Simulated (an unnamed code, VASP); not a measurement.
## GaAs: VASP beside the unnamed code

Wanted: the spread between two codes on one cell, functional and k mesh.

Calculated with the unnamed code; plane waves, with VASP 6.6.1 beside it; single point at LDA.

**1. The structure**

The cell holds 72 atoms: 36 Ga and 36 As. Cell: a = 11.981 Å, b = 11.981 Å, c = 13.172 Å, α = 90.0°, β = 90.0°, γ = 120.0°. It derives from GaAs, repeated 3×3×2. Nearest the centre at fractional (0.222, 0.111, 0.250): Ga1 at 0.00 Å, As26 at 2.45 Å, As24 at 2.45 Å, As20 at 2.45 Å, As2 at 2.46 Å, Ga49 at 3.99 Å, Ga43 at 3.99 Å, Ga41 at 3.99 Å.

**2. The unnamed code: single point, LDA**

The unnamed code runs on its default PAW (the set named soft_2) files.

A single point gives forces, pressure and levels at one fixed geometry, so differences don't come from the geometry; what else differs is listed under the comparison.

input.yaml

```yaml
crystal:
  lattice:
    - [11.98077132, 0.0, 0.0]
    - [-5.99038566, 10.37565234, 0.0]
    - [0.0, 0.0, 13.17221838]
  atoms:
    - { symbol: Ga, position: [0.2222222233, 0.11111111, 0.25005189] }
    - { symbol: As, position: [0.2222222233, 0.11111111, 0.43694811] }
    - { symbol: As, position: [0.2222222233, 0.11111111, 0.93694811] }
    - { symbol: As, position: [0.2222222233, 0.4444444433, 0.43694811] }
    - { symbol: As, position: [0.2222222233, 0.4444444433, 0.93694811] }
    - { symbol: As, position: [0.2222222233, 0.7777777767, 0.43694811] }
    - { symbol: As, position: [0.2222222233, 0.7777777767, 0.93694811] }
    - { symbol: As, position: [0.5555555567, 0.11111111, 0.43694811] }
    - { symbol: As, position: [0.5555555567, 0.11111111, 0.93694811] }
    - { symbol: As, position: [0.5555555567, 0.4444444433, 0.43694811] }
    - { symbol: As, position: [0.5555555567, 0.4444444433, 0.93694811] }
    - { symbol: As, position: [0.5555555567, 0.7777777767, 0.43694811] }
    - { symbol: As, position: [0.5555555567, 0.7777777767, 0.93694811] }
    - { symbol: As, position: [0.88888889, 0.11111111, 0.43694811] }
    - { symbol: As, position: [0.88888889, 0.11111111, 0.93694811] }
    - { symbol: As, position: [0.88888889, 0.4444444433, 0.43694811] }
    - { symbol: As, position: [0.88888889, 0.4444444433, 0.93694811] }
    - { symbol: As, position: [0.88888889, 0.7777777767, 0.43694811] }
    - { symbol: As, position: [0.88888889, 0.7777777767, 0.93694811] }
    - { symbol: As, position: [0.11111111, 0.2222222233, 0.18694811] }
    - { symbol: As, position: [0.11111111, 0.2222222233, 0.68694811] }
    - { symbol: As, position: [0.11111111, 0.5555555567, 0.18694811] }
    - { symbol: As, position: [0.11111111, 0.5555555567, 0.68694811] }
    - { symbol: As, position: [0.11111111, 0.88888889, 0.18694811] }
    - { symbol: As, position: [0.11111111, 0.88888889, 0.68694811] }
    - { symbol: As, position: [0.4444444433, 0.2222222233, 0.18694811] }
    - { symbol: As, position: [0.4444444433, 0.2222222233, 0.68694811] }
    - { symbol: As, position: [0.4444444433, 0.5555555567, 0.18694811] }
    - { symbol: As, position: [0.4444444433, 0.5555555567, 0.68694811] }
    - { symbol: As, position: [0.4444444433, 0.88888889, 0.18694811] }
    - { symbol: As, position: [0.4444444433, 0.88888889, 0.68694811] }
    - { symbol: As, position: [0.7777777767, 0.2222222233, 0.18694811] }
    - { symbol: As, position: [0.7777777767, 0.2222222233, 0.68694811] }
    - { symbol: As, position: [0.7777777767, 0.5555555567, 0.18694811] }
    - { symbol: As, position: [0.7777777767, 0.5555555567, 0.68694811] }
    - { symbol: As, position: [0.7777777767, 0.88888889, 0.18694811] }
    - { symbol: As, position: [0.7777777767, 0.88888889, 0.68694811] }
    - { symbol: Ga, position: [0.2222222233, 0.11111111, 0.75005189] }
    - { symbol: Ga, position: [0.2222222233, 0.4444444433, 0.25005189] }
    - { symbol: Ga, position: [0.2222222233, 0.4444444433, 0.75005189] }
    - { symbol: Ga, position: [0.2222222233, 0.7777777767, 0.25005189] }
    - { symbol: Ga, position: [0.2222222233, 0.7777777767, 0.75005189] }
    - { symbol: Ga, position: [0.5555555567, 0.11111111, 0.25005189] }
    - { symbol: Ga, position: [0.5555555567, 0.11111111, 0.75005189] }
    - { symbol: Ga, position: [0.5555555567, 0.4444444433, 0.25005189] }
    - { symbol: Ga, position: [0.5555555567, 0.4444444433, 0.75005189] }
    - { symbol: Ga, position: [0.5555555567, 0.7777777767, 0.25005189] }
    - { symbol: Ga, position: [0.5555555567, 0.7777777767, 0.75005189] }
    - { symbol: Ga, position: [0.88888889, 0.11111111, 0.25005189] }
    - { symbol: Ga, position: [0.88888889, 0.11111111, 0.75005189] }
    - { symbol: Ga, position: [0.88888889, 0.4444444433, 0.25005189] }
    - { symbol: Ga, position: [0.88888889, 0.4444444433, 0.75005189] }
    - { symbol: Ga, position: [0.88888889, 0.7777777767, 0.25005189] }
    - { symbol: Ga, position: [0.88888889, 0.7777777767, 0.75005189] }
    - { symbol: Ga, position: [0.11111111, 0.2222222233, 5.1885e-05] }
    - { symbol: Ga, position: [0.11111111, 0.2222222233, 0.500051885] }
    - { symbol: Ga, position: [0.11111111, 0.5555555567, 5.1885e-05] }
    - { symbol: Ga, position: [0.11111111, 0.5555555567, 0.500051885] }
    - { symbol: Ga, position: [0.11111111, 0.88888889, 5.1885e-05] }
    - { symbol: Ga, position: [0.11111111, 0.88888889, 0.500051885] }
    - { symbol: Ga, position: [0.4444444433, 0.2222222233, 5.1885e-05] }
    - { symbol: Ga, position: [0.4444444433, 0.2222222233, 0.500051885] }
    - { symbol: Ga, position: [0.4444444433, 0.5555555567, 5.1885e-05] }
    - { symbol: Ga, position: [0.4444444433, 0.5555555567, 0.500051885] }
    - { symbol: Ga, position: [0.4444444433, 0.88888889, 5.1885e-05] }
    - { symbol: Ga, position: [0.4444444433, 0.88888889, 0.500051885] }
    - { symbol: Ga, position: [0.7777777767, 0.2222222233, 5.1885e-05] }
    - { symbol: Ga, position: [0.7777777767, 0.2222222233, 0.500051885] }
    - { symbol: Ga, position: [0.7777777767, 0.5555555567, 5.1885e-05] }
    - { symbol: Ga, position: [0.7777777767, 0.5555555567, 0.500051885] }
    - { symbol: Ga, position: [0.7777777767, 0.88888889, 5.1885e-05] }
    - { symbol: Ga, position: [0.7777777767, 0.88888889, 0.500051885] }
hamiltonian:
  xc: lda
  pseudopotentials: { kind: paw }
kpoints:
  mp_grid: { grid: [3, 3, 2] }
scf:
  occupations: { method: gaussian, width: 0.05 }
  n_extra_bands: 22
output:
  forces: true
  stress: true
  eigenvalues: true
  write_density: true
  write_potential: true
  elf: true
  volumetric_format: npy
```

Command:

```
$ dft run input.yaml --threads 16 --pin off --max-ram 36864MiB --backend cpu --events-out ev --progress --plain --runs-dir out
```

Numbers of over 12 decimals in the logs are rounded to 6 here.

The program printed:

```text
scf.n_extra_bands = 22 over 504 filled bands (N_el = 1008.0): the run solves 526 bands
Engine: dft, aarch64-unknown-linux-gnu
Pseudopotentials: kind: paw
Pseudopotential: Ga, paw, valence charge 13, recommended cutoff 420 eV (normal), Ga.paw
Pseudopotential: As, paw, valence charge 15, recommended cutoff 420 eV (normal), As.paw
Functional definition: SPW92
  exchange = slater_x
  correlation = pw_c
Crystal: 72 atoms, lattice volume = 1637.416 Å³
Basis set: ecut = 420 eV, 31899 PW (Γ)
Bands: 526, of which v1, the nominal top of the filled ones, is band 504 counted from 1 (503 counted from 0)
Symmetry: 216 space group operations
Space group: P63mc (ITA 186), of the structure as read, at distance tolerance 1.2e-4 Å
k-points: 6 of 18
Non-local potential: Ga, projectors of the file, l = 0: 2, l = 1: 2, l = 2: 3, l = 3: 1
Non-local potential: As, projectors of the file, l = 0: 2, l = 1: 2, l = 2: 3, l = 3: 1
PAW form: soft (Blöchl's): semilocal exchange-correlation on the pseudo side does not see the compensation charge
PAW frozen core: Ga, regenerated for the run's functional, and the local potential with it (the file was generated under x = pbe(κ = 0.804, μ = 0.219515), c = pbe(β = 0.066725))
PAW frozen core: As, regenerated for the run's functional, and the local potential with it (the file was generated under x = pbe(κ = 0.804, μ = 0.219515), c = pbe(β = 0.066725))
PAW one-centre angular grid: Ga, 590 points (default); XC on 64 Gauss nodes
PAW one-centre angular grid: As, 590 points (default); XC on 64 Gauss nodes
Initial density: superposition of atomic densities (neutral atoms: chi_scale 0, normalization atom), corrected by the library's trained network
Initial wavefunctions: pseudopotential atomic-orbital guess
Functional: x = slater, c = lda
SCF iter   1: F=—  HF=-305325.562376 eV  |F-HF|=—  |Δ(HF+E_count)|=         —  Δρ=4.95e-3  dr2=2.49e-1  ethr=1.77e-3  ⟨swp⟩=5.8  Hψ=12018  notcnv=0
preconditioner: auto → Resta (q_TF=auto, 2.516 Å⁻¹)  ε∞=4.5  [insulator: Δε(μ)=0.212 eV  Ē_g=12.523 eV  σ=0.050 eV  W_gap=1.00  n_scr=442 (ndim 8)  ℏωp=23.4 eV  f_vac=0.083  D(μ)=0.04/eV (n_scr^D=0)  ε∞_Penn≈4.5]
SCF iter   2: F=—  HF=-305325.442677 eV  |F-HF|=—  |Δ(HF+E_count)|=   1.20e-1  Δρ=2.71e-3  dr2=6.70e-2  ethr=2.47e-5  ⟨swp⟩=2.5  Hψ=7061  notcnv=0  defer=6
SCF iter   3: F=—  HF=-305325.432269 eV  |F-HF|=—  |Δ(HF+E_count)|=   1.04e-2  Δρ=5.45e-4  dr2=4.15e-3  ethr=6.65e-6  ⟨swp⟩=2.0  Hψ=3708  notcnv=0  defer=16
SCF iter   4: F=—  HF=-305325.432231 eV  |F-HF|=—  |Δ(HF+E_count)|=   3.81e-5  Δρ=1.48e-4  dr2=4.70e-4  ethr=4.12e-7  ⟨swp⟩=2.0  Hψ=6084  notcnv=0  defer=16
SCF iter   5: F=—  HF=-305325.431962 eV  |F-HF|=—  |Δ(HF+E_count)|=   2.69e-4  Δρ=8.68e-5  dr2=1.25e-4  ethr=4.66e-8  ⟨swp⟩=3.0  Hψ=6409  notcnv=0  defer=16
SCF iter   6: F=—  HF=-305325.431976 eV  |F-HF|=—  |Δ(HF+E_count)|=   1.47e-5  Δρ=2.06e-5  dr2=1.30e-5  ethr=1.24e-8  ⟨swp⟩=2.0  Hψ=4698  notcnv=0  defer=16
SCF iter   7: F=—  HF=-305325.432290 eV  |F-HF|=—  |Δ(HF+E_count)|=   3.14e-4  Δρ=6.63e-6  dr2=6.18e-7  ethr=1.29e-9  ⟨swp⟩=2.0  Hψ=6084  notcnv=0  defer=16
SCF iter   8: F=-305325.432290 eV  HF=-305325.432290 eV  |F-HF|=2.14e-8  |Δ(HF+E_count)|=   3.31e-8  Δρ=1.38e-6  dr2=3.66e-8  ethr=9.92e-12  ⟨swp⟩=11.5  Hψ=24307  notcnv=0
SCF 1 converged in 8 iterations: F = -305325.432290 eV  dr2 = 3.66e-8
  greatest PAW one-centre occupation: 0.999 electrons in one spin orbital (limit 2), on the As atom at site 18 (counted from 0), in its partial waves of l = 2
SCF converged after 8 iterations
Free energy (F): -305325.432290 eV
Harris-Foulkes:  -305325.432290 eV  (|F-HF|=2.14e-8)
Internal energy: -305325.432275 eV  (E = F + TS)
E sigma→0 (E₀):  -305325.432283 eV
Entropy (-TS):   -0.000015 eV (-0.000 meV/atom)
Fermi energy:    8.000115 eV
--- Per-component energies (eV) ---
  E_band       = -11736.474318
  E_kinetic    = 7920.817859
  E_local      = -141982.857675  (includes V_loc(G=0)·N_el)
  E_nonlocal   = -8586.667908
  E_hartree    = 71321.219827
  E_xc         = -5319.989458
  E_vxc        = -4975.585663  (∫ρ·V_xc dr)
  E_paw        = -132007.415673  (= ΣΔE_a)
  E_vpaw       = -6754.614708  (= ΣTr[D̂ρ^β])
  E_aug_tail   = -0.004665  (compensation charges beyond the density's cutoff)
  E_ewald      = -96807.468141
  E_core_change = 136.933559  (= ΣΔE_core)
  E_smearing   = -0.000015  (= −TS)
  E_closure    = -0.000000  (closes the sum)
  Σ components = -305325.432290   (vs F -305325.432290, Δ=0.00e0)
--- Forces (eV/Å), atoms counted from 1 ---
  atom   1  Ga     0.00000000     0.00000000    -0.01416693
  atom   2  As     0.00000000     0.00000000     0.01416820
  atom   3  As     0.00000000     0.00000000     0.01416820
  atom   4  As    -0.00000000     0.00000000     0.01416820
  atom   5  As    -0.00000000     0.00000000     0.01416820
  atom   6  As     0.00000000     0.00000000     0.01416820
  atom   7  As     0.00000000     0.00000000     0.01416820
  atom   8  As     0.00000000     0.00000000     0.01416820
  atom   9  As     0.00000000     0.00000000     0.01416820
  atom  10  As     0.00000000     0.00000000     0.01416820
  atom  11  As     0.00000000     0.00000000     0.01416820
  atom  12  As     0.00000000     0.00000000     0.01416820
  atom  13  As     0.00000000     0.00000000     0.01416820
  atom  14  As    -0.00000000     0.00000000     0.01416820
  atom  15  As     0.00000000     0.00000000     0.01416820
  atom  16  As    -0.00000000     0.00000000     0.01416820
  atom  17  As     0.00000000     0.00000000     0.01416820
  atom  18  As    -0.00000000     0.00000000     0.01416820
  atom  19  As     0.00000000     0.00000000     0.01416820
  atom  20  As     0.00000000    -0.00000000     0.01416820
  atom  21  As     0.00000000    -0.00000000     0.01416820
  atom  22  As     0.00000000    -0.00000000     0.01416820
  atom  23  As    -0.00000000    -0.00000000     0.01416820
  atom  24  As     0.00000000    -0.00000000     0.01416820
[...]
atom  65  Ga    -0.00000000    -0.00000000    -0.01416693
  atom  66  Ga    -0.00000000    -0.00000000    -0.01416693
  atom  67  Ga    -0.00000000    -0.00000000    -0.01416693
  atom  68  Ga     0.00000000    -0.00000000    -0.01416693
  atom  69  Ga     0.00000000    -0.00000000    -0.01416693
  atom  70  Ga    -0.00000000    -0.00000000    -0.01416693
  atom  71  Ga    -0.00000000    -0.00000000    -0.01416693
  atom  72  Ga    -0.00000000    -0.00000000    -0.01416693
  max |Σ_I F_I| component: 4.56e-5 eV/Å
--- Stress (GPa, compression-positive) ---
       -2.362738       0.000000       0.000000
        0.000000      -2.362738       0.000000
       -0.000000       0.000000      -2.384598
  P = ⅓ Tr σ = -2.3700 GPa (-23.700 kbar)
--- Band table (eV; the first three rows and the last of 6) ---
  k-point 0: bands = [... 500 lower, 7.1654, 7.6812, 7.8777, 7.8777, 8.1158, 8.4372, 9.1658, 9.1658, ... 18 higher]
  k-point 1: bands = [... 500 lower, 7.6412, 7.6412, 7.6412, 7.6412, 8.6327, 8.6327, 8.9898, 8.9898, ... 18 higher]
  k-point 2: bands = [... 500 lower, 6.9901, 7.3019, 7.5216, 7.7050, 9.0762, 9.0762, 9.1140, 9.2469, ... 18 higher]
  k-point 5: bands = [... 500 lower, 6.9751, 6.9751, 6.9751, 6.9751, 9.6098, 9.6098, 9.6098, 9.6098, ... 18 higher]
```

The job ended after 2.9 min (16 threads of Arm Neoverse N1, shared host; peak memory 20 GiB).

The run ends at a pressure of -2.37 GPa, with forces up to 0.014 eV/Å.

(Part 1 of 2 ends here.)

[Lines on the potential files, build, host, timing and source positions are cut from VASP's logs without a mark.]

[Logs are printed without paths, hosts, clocks, repeated set-up lines and the standing remarks that a program may print on its own settings, such as how far it seeks lower states.]

[Hosts, paths, dates, database ids (printed as entryN), source tags and the programs' standing remarks are cut or masked in the printed files.]
